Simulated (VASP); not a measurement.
# La12S23 (a cell with a defect) in VASP: single point with r2SCAN

Aim: the single point of La12S23 (a cell with a defect) with r2SCAN.

All numbers are computed with VASP 6.6.1; they aren't measurements. Logs are shortened: lines on timing, memory, paths and dates and some standing lists are left out, and cuts for length are marked.

## 1. The cell of the first run

The cell holds a defect, 35 atoms: a = 8.107 Å, b = 12.219 Å, c = 8.071 Å, α = 90.00°, β = 89.86°, γ = 90.00°.

## 2. Single point, r2SCAN

POSCAR reads:

```
La12S23
1.0
    8.1067523000      0.0000000000      0.0141159600
    0.0000000000     12.2191848500      0.0000000000
    0.0051964700      0.0000000000      8.0705206300
La S
12 23
Direct
    0.7179141700      0.0925787300      0.3741174600
    0.2749890300      0.2615312900      0.1279293000
    0.2708841200      0.2383091000      0.6297689800
    0.7180934600      0.0706379800      0.8740858900
    0.7135674300      0.4208819000      0.3670053100
    0.2892896900      0.5920198700      0.1193437600
    0.2741599600      0.5748711900      0.6291183900
    0.7280765000      0.4056200600      0.8684518500
    0.7322493500      0.7597058500      0.3768531500
    0.2815657800      0.9280756200      0.1322819200
    0.2673667100      0.8985812900      0.6311782400
    0.7387049300      0.7371435900      0.8637388800
   -0.0018573000      0.1179288000      0.1147094800
    0.9977170200      0.2794731300      0.3880114500
    0.9939989900      0.2188007600      0.8970136600
   -0.0018418600      0.0515402100      0.6157647100
    0.3599174500      0.0869376800      0.3777771200
    0.6331728600      0.2518353000      0.1236069700
    0.6319771900      0.2464335800      0.6255353300
    0.3605406000      0.0790992900      0.8750301000
    0.0036741900      0.4523491900      0.1096556600
    1.0005394700      0.5564372000      0.8928004900
   -0.0006452200      0.3941546800      0.5931050000
    0.3582084900      0.4213975200      0.3727016100
    0.6462638300      0.5869462000      0.1262812200
    0.6379043600      0.5773173100      0.6180295000
    0.3669579600      0.4135170100      0.8724887800
    0.0051227800      0.7835629300      0.1121366700
    0.9961514600      0.9500151000      0.3971773300
    1.0000140800      0.8935098800      0.9068344900
   -0.0005724500      0.7113785200      0.5965971500
    0.3631053900      0.7477563100      0.3725067000
    0.6383931600      0.9186796600      0.1292736700
    0.6315403600      0.9122929900      0.6236389300
    0.3726858900      0.7455155300      0.8744598500
```

INCAR.step1 reads:

```
ALGO = Normal
EDIFF = 1E-4
ENCUT = 520
GGA = PE
ISMEAR = 0
LASPH = T
LCHARG = F
LREAL = Auto
LWAVE = T
NBANDS = 158
NELM = 60
PREC = Accurate
SIGMA = 0.01
```

INCAR.step2 reads:

```
ALGO = Normal
EDIFF = 1E-6
ENCUT = 520
ISIF = 2
ISMEAR = 0
ISTART = 1
LASPH = T
LCHARG = F
LMIXTAU = T
LREAL = Auto
LWAVE = F
METAGGA = R2SCAN
NBANDS = 158
NELM = 60
PREC = Accurate
SIGMA = 0.01
```

KPOINTS reads:

```
Automatic mesh
0
Gamma
  1 1 1
  0.25 0.25 0.25
```

Potentials or basis: VASP PAW PBE potentials, release 64 (La, S).

Command:

```sh
$ cat potpaw_PBE.64/La/POTCAR potpaw_PBE.64/S/POTCAR > POTCAR
$ cp INCAR.step1 INCAR
$ mpirun -np 1 vasp_std > vasp.out
$ cp INCAR.step2 INCAR
$ mpirun -np 1 vasp_std > vasp.out
```

OUTCAR:

```text
EDIFF = 1E-6
   ENCUT = 520
   ISIF = 2
   ISMEAR = 0
   ISTART = 1
   LASPH = T
   LREAL = Auto
   METAGGA = R2SCAN
   NELM = 60
   PREC = Accurate

 ion  position               nearest neighbor table
   1  0.718  0.093  0.374-  19 2.85  29 2.86  18 2.89  17 2.90  33 2.97  16 3.04  34 3.06  13 3.10
                            14 3.22
   2  0.275  0.262  0.128-  13 2.85  24 2.86  27 2.87  18 2.91  15 2.99  17 3.02  14 3.08  20 3.10
                            21 3.21
   3  0.271  0.238  0.630-  17 2.84  20 2.87  23 2.93  19 2.93  14 3.00  27 3.01  15 3.12  24 3.13
                            16 3.18
   4  0.718  0.071  0.874-  33 2.85  15 2.88  34 2.89  20 2.90  19 3.02  13 3.05  18 3.07  16 3.09
                            30 3.16
   5  0.714  0.421  0.367-  26 2.85  25 2.86  24 2.88  14 2.88  18 2.93  23 2.97  19 3.05  21 3.16

   6  0.289  0.592  0.119-  35 2.81  32 2.86  21 2.88  25 2.90  24 2.97  22 3.01  27 3.02
   7  0.274  0.575  0.629-  31 2.80  24 2.87  27 2.88  26 2.95  35 2.99  32 3.04  22 3.08  23 3.15

   8  0.728  0.406  0.868-  19 2.87  22 2.88  18 2.89  27 2.93  26 3.00  21 3.02  25 3.11  23 3.13
                            15 3.15
   9  0.732  0.760  0.377-  34 2.85  31 2.86  33 2.89  32 3.00  25 3.01  26 3.06  28 3.09  29 3.16
[... 16 lines left out ...]
  22  0.001  0.556  0.893-  21 2.16   8 2.88   6 3.01  12 3.07   7 3.08
  23  0.999  0.394  0.593-  14 2.17   3 2.93   5 2.97   8 3.13   7 3.15
  24  0.358  0.421  0.373-   2 2.86   7 2.87   5 2.88   6 2.97   3 3.13
  25  0.646  0.587  0.126-   5 2.86   6 2.90  12 2.90   9 3.01   8 3.11
  26  0.638  0.577  0.618-   5 2.85  12 2.90   7 2.95   8 3.00   9 3.06
  27  0.367  0.414  0.872-   2 2.87   7 2.88   8 2.93   3 3.01   6 3.02
  28  0.005  0.784  0.112-  30 2.13  10 2.86  12 3.00   9 3.09
  29  0.996  0.950  0.397-  16 2.16   1 2.86  11 2.97  10 3.16   9 3.16
  30  0.000  0.894  0.907-  28 2.13  12 2.87  10 2.95  11 3.10   4 3.16
  31  0.999  0.711  0.597-   7 2.80   9 2.86  12 3.03  11 3.17
  32  0.363  0.748  0.373-   6 2.86  11 2.89   9 3.00  10 3.01   7 3.04
  33  0.638  0.919  0.129-   4 2.85   9 2.89  10 2.90   1 2.97  12 3.19
  34  0.632  0.912  0.624-   9 2.85   4 2.89  11 2.96  12 3.02   1 3.06
  35  0.373  0.746  0.874-   6 2.81  11 2.84  12 2.97   7 2.99  10 3.14

  LATTYP: Found a simple monoclinic cell.
 ALAT       =     8.0705223030
 B/A-ratio  =     1.5140513081
 C/A-ratio  =     1.0044906990
 COS(beta)  =    -0.0023851383

  Lattice vectors:

 A1 = (   0.0051964700,   0.0000000000,   8.0705206300)
 A2 = (   0.0000000000,  12.2191848500,   0.0000000000)
 A3 = (  -8.1067523000,   0.0000000000,  -0.0141159600)

Analysis of symmetry for initial positions (statically):
=====================================================================
 Subroutine PRICEL returns:
 Original cell was already a primitive cell.

 Routine SETGRP: Setting up the symmetry group for a
 simple monoclinic supercell.

 Subroutine GETGRP returns: Found  1 space group operations
 (whereof  1 operations were pure point group operations)
 out of a pool of  4 trial point group operations.

The static configuration has the point symmetry C_1 .

Analysis of symmetry for dynamics (positions and initial velocities):
=====================================================================
 Subroutine PRICEL returns:
 Original cell was already a primitive cell.

 Routine SETGRP: Setting up the symmetry group for a
 simple monoclinic supercell.

 Subroutine GETGRP returns: Found  1 space group operations
 (whereof  1 operations were pure point group operations)
 out of a pool of  4 trial point group operations.

The dynamic configuration has the point symmetry C_1 .

 Subroutine INISYM returns: Found  1 space group operations
 (whereof  1 operations are pure point group operations),
 and found     1 'primitive' translations

----------------------------------------------------------------------------------------

                                     Primitive cell

  volume of cell :     799.4480

  direct lattice vectors                    reciprocal lattice vectors
     8.106752300  0.000000000  0.014115960     0.123354098  0.000000000 -0.000079426
     0.000000000 12.219184850  0.000000000     0.000000000  0.081838520  0.000000000
     0.005196470  0.000000000  8.070520630    -0.000215756  0.000000000  0.123907882

  length of vectors
[... 78 lines left out ...]

 KPOINTS: Automatic mesh

Automatic generation of k-mesh.
 Grid dimensions read from file:
 generate k-points for:    1    1    1

 Generating k-lattice:

  Cartesian coordinates                     Fractional coordinates (reciprocal lattice)
     0.123354098  0.000000000 -0.000079426     1.000000000  0.000000000  0.000000000
     0.000000000  0.081838520  0.000000000     0.000000000  1.000000000  0.000000000
    -0.000215756  0.000000000  0.123907882     0.000000000  0.000000000  1.000000000

  Length of vectors
     0.123354124  0.081838520  0.123908070

  Shift w.r.t. Gamma in fractional coordinates (k-lattice)
     0.250000000  0.250000000  0.250000000

 Subroutine IBZKPT returns following result:
 ===========================================

 Found      2 irreducible k-points:

 Following reciprocal coordinates:
            Coordinates               Weight
  0.250000  0.250000  0.250000      2.000000
 -0.250000  0.250000 -0.250000      2.000000
   k-points           NKPTS =      2   k-points in BZ     NKDIM =      2   number of bands    NBANDS=    158
   number of dos      NEDOS =    301   number of ions     NIONS =     35
   total plane-waves  NPLWV = 345600
   dimension x,y,z NGX =    60 NGY =   96 NGZ =   60
   dimension x,y,z NGXF=   120 NGYF=  192 NGZF=  120
   ions per type =              12  23
   NGX,Y,Z   is equivalent  to a cutoff of  12.30, 13.06, 12.36 a.u.
   NGXF,Y,Z  is equivalent  to a cutoff of  24.61, 26.12, 24.72 a.u.
 SYSTEM =  unknown system
   PREC   = accura    normal or accurate (medium, high low for compatibility)
   ISTART =      1    job   : 0-new  1-cont  2-samecut
   ICHARG =      0    charge: 1-file 2-atom 10-const
   ISPIN  =      1    spin polarized calculation?
   LNONCOLLINEAR =      F non collinear calculations
   LSORBIT =      F    spin-orbit coupling
   LASPH  =      T    aspherical Exc in radial PAW
   ENCUT  =  520.0 eV  38.22 Ry    6.18 a.u.  15.07 22.72 15.01*2*pi/ulx,y,z
   NELM   =     60;   NELMIN=  2; NELMDL=  0     # of ELM steps
   EDIFF  = 0.1E-05   stopping-criterion for ELM
   LREAL  =      T    real-space projection
   EDIFFG = 0.1E-04   stopping-criterion for IOM
   NSW    =      0    number of steps for IOM
   IBRION =     -1    ionic relax: 0-MD 1-quasi-New 2-CG
   NFREE  =      0    steps in history (QN), initial steepest desc. (CG)
   ISIF   =      2    stress and relaxation
   ISYM   =      2    0-nonsym 1-usesym 2-fastsym
   POTIM  = 0.5000    time-step for ionic-motion
   TEBEG  =    0.0;   TEEND  =   0.0 temperature during run
   PSTRESS=    0.0 pullay stress
   NELECT =     270.0000    total number of electrons
   NUPDOWN=      -1.0000    fix difference up-down
   EMIN   =  10.00;   EMAX   =-10.00  energy-range for DOS
   EFERMI =   0.00;   METHOD = LEGACY
   ISMEAR =     0;   SIGMA  =   0.01  broadening in eV -4-tet -1-fermi 0-gaus
   EFERMI_NEDOS =   21; number of points for ismear=-14 and -15
   IALGO  =     38    algorithm
   IMIX   =      4    mixing-type and parameters
     AMIX     =   0.40;   BMIX     =  1.00
     AMIX_MAG =   1.60;   BMIX_MAG =  1.00
  volume/ion in A,a.u.               =      22.84       154.14
  Fermi-wavevector in a.u.,A,eV,Ry     =   1.140073  2.154426 17.684398  1.299767
  Thomas-Fermi vector in A             =   2.276776
   LORBIT       =      0    0 simple, 1 ext, 2 COOP (PROOUT), +10 PAW based schemes
   METAGGA = R2SCAN    functional components
   LHFCALC =     F    Hartree Fock is set to
   AEXX    =    0.0000 exact exchange contribution
   IVDW    =     0    specifies the selected vdW correction
   LEPSILON=     F    determine dielectric tensor
   LRPA    =     F    only Hartree local field effects (RPA)
 non-spin polarized calculation
 Gauss-broadening in eV      SIGMA  =   0.01
  energy-cutoff  :      520.00
  volume of cell :      799.45
 maximum number of plane-waves:     21535
   NGX = 31   NGY = 45   NGZ = 31

 number of electron     269.9999999 magnetization

 Free energy of the ion-electron system (eV)
  ---------------------------------------------------
  ext. energy  EPLUGINS =         0.00000000
  ---------------------------------------------------
  free energy    TOTEN  =      -617.45690103 eV

  energy without entropy =     -617.45690103  energy(sigma->0) =     -617.45690103

 E-fermi :   6.8081     XC(G=0): -10.5878

 val. band max:        6.6833444777   @ k =  -0.2500   0.2500  -0.2500
 cond. band min:       8.3016100159   @ k =  -0.2500   0.2500  -0.2500
 fundamental gap:      1.6182655382
 Fermi energy:         6.8080744105

 k-point     1 :       0.2500    0.2500    0.2500
  band No.  band energies     occupation
      1     -26.2031      2.00000
      2     -26.1892      2.00000
      3     -26.1822      2.00000
      4     -26.1656      2.00000
      5     -26.1578      2.00000
      6     -26.1404      2.00000
[... 139 lines left out ...]
    146       9.7184      0.00000
    147       9.7591      0.00000

 k-point     2 :      -0.2500    0.2500   -0.2500
  band No.  band energies     occupation
      1     -26.2031      2.00000
      2     -26.1892      2.00000
      3     -26.1821      2.00000
      4     -26.1657      2.00000
      5     -26.1578      2.00000
      6     -26.1404      2.00000
[... 139 lines left out ...]
    146       9.7164      0.00000
    147       9.7805      0.00000
 [bands above 147 left out]

------------------------ aborting loop because EDIFF is reached ----------------------------------------

  FORCE on cell =-STRESS in cart. coord.  units (eV):
  Direction    XX          YY          ZZ          XY          YZ          ZX
  --------------------------------------------------------------------------------------
  -------------------------------------------------------------------------------------
  Total       15.0444488     15.7226831     14.1428969      0.5216252      3.3600540      0.3320804
  in kB       30.1506487     31.5099010     28.3438444      1.0453914      6.7338996      0.6655239
  external PRESSURE =      30.0014647 kB  Pullay stress =       0.0000000 kB

 VOLUME and BASIS-vectors are now :
 -----------------------------------------------------------------------------
  energy-cutoff  :      520.00
  volume of cell :      799.45
      direct lattice vectors                 reciprocal lattice vectors
     8.106752300  0.000000000  0.014115960     0.123354098  0.000000000 -0.000079426
     0.000000000 12.219184850  0.000000000     0.000000000  0.081838520  0.000000000
     0.005196470  0.000000000  8.070520630    -0.000215756  0.000000000  0.123907882

 POSITION                                       TOTAL-FORCE (eV/Angst)
 -----------------------------------------------------------------------------------
      5.82190      1.13124      3.02946         0.013639      0.002682      0.007320
      2.22993      3.19570      1.03634         0.011959      0.029552      0.018940
      2.19926      2.91194      5.08639        -0.002986      0.005094      0.012648
      5.82595      0.86314      7.06446        -0.018020     -0.027666     -0.025198
      5.78662      5.14283      2.97200         0.047391      0.047669     -0.001211
      2.34582      7.23400      0.96725        -0.044340      0.039578      0.056740
[... 27 lines left out ...]
      5.12298     11.14748      5.04201        -0.047918      0.009489      0.029938
      3.02582      9.10959      7.06261         0.035221      0.011638      0.023890
 -----------------------------------------------------------------------------------
    total drift:                                0.012058      0.008698      0.009072

  FREE ENERGIE OF THE ION-ELECTRON SYSTEM (eV)
  ---------------------------------------------------
  free  energy   TOTEN  =      -617.4569010264 eV

  energy  without entropy=     -617.4569010264  energy(sigma->0) =     -617.45690103
```

It took 63 min on 1 thread of AMD EPYC 7R43 (Zen 3), shared host; peak memory 0.84 GiB.

Results:

```
Free energy            : -617.4569 eV
Pressure               : 3.0 GPa
Largest force          : 0.367 eV/Å
Band gap on the k mesh : 1.62 eV
```

Forces in eV/Å, atoms in the order of the input:
```
La   0.014  0.003  0.007
La   0.012  0.030  0.019
La  -0.003  0.005  0.013
La  -0.018 -0.028 -0.025
La   0.047  0.048 -0.001
La  -0.044  0.040  0.057
La  -0.071  0.028 -0.051
La   0.007  0.005 -0.025
La   0.065 -0.061 -0.006
La  -0.001 -0.023  0.023
La  -0.052 -0.043 -0.010
La   0.011  0.014 -0.051
S    0.021  0.171 -0.324
S   -0.037  0.177  0.311
S   -0.004 -0.149  0.269
S    0.014 -0.127 -0.332
S    0.061  0.004 -0.014
S   -0.058  0.005 -0.014
S   -0.049 -0.005  0.009
S    0.052 -0.003  0.011
S    0.016  0.265 -0.085
S    0.005 -0.197  0.162
S   -0.005 -0.115 -0.304
S    0.043 -0.005 -0.011
S   -0.039 -0.002 -0.001
S   -0.046 -0.010  0.020
S    0.036 -0.016  0.013
S    0.016  0.124 -0.047
S   -0.003  0.156  0.264
S    0.003 -0.249  0.192
S    0.046 -0.059 -0.090
S    0.029 -0.003 -0.014
S   -0.055  0.000 -0.016
S   -0.048  0.009  0.030
S    0.035  0.012  0.024
```

Levels at points of the mesh, in eV from the valence-band top:
| k point | band 133 | band 134 | band 135 | band 136 | band 137 | band 138 |
| --- | --- | --- | --- | --- | --- | --- |
| (0.25, 0.25, 0.25) | -0.52 | -0.28 | -0.19 | 1.63 | 2.09 | 2.27 |

Caveat: the PAW data sets were made with another functional, which shifts forces and pressure a little; spin-orbit coupling is left out, which moves the levels of the heavy elements.
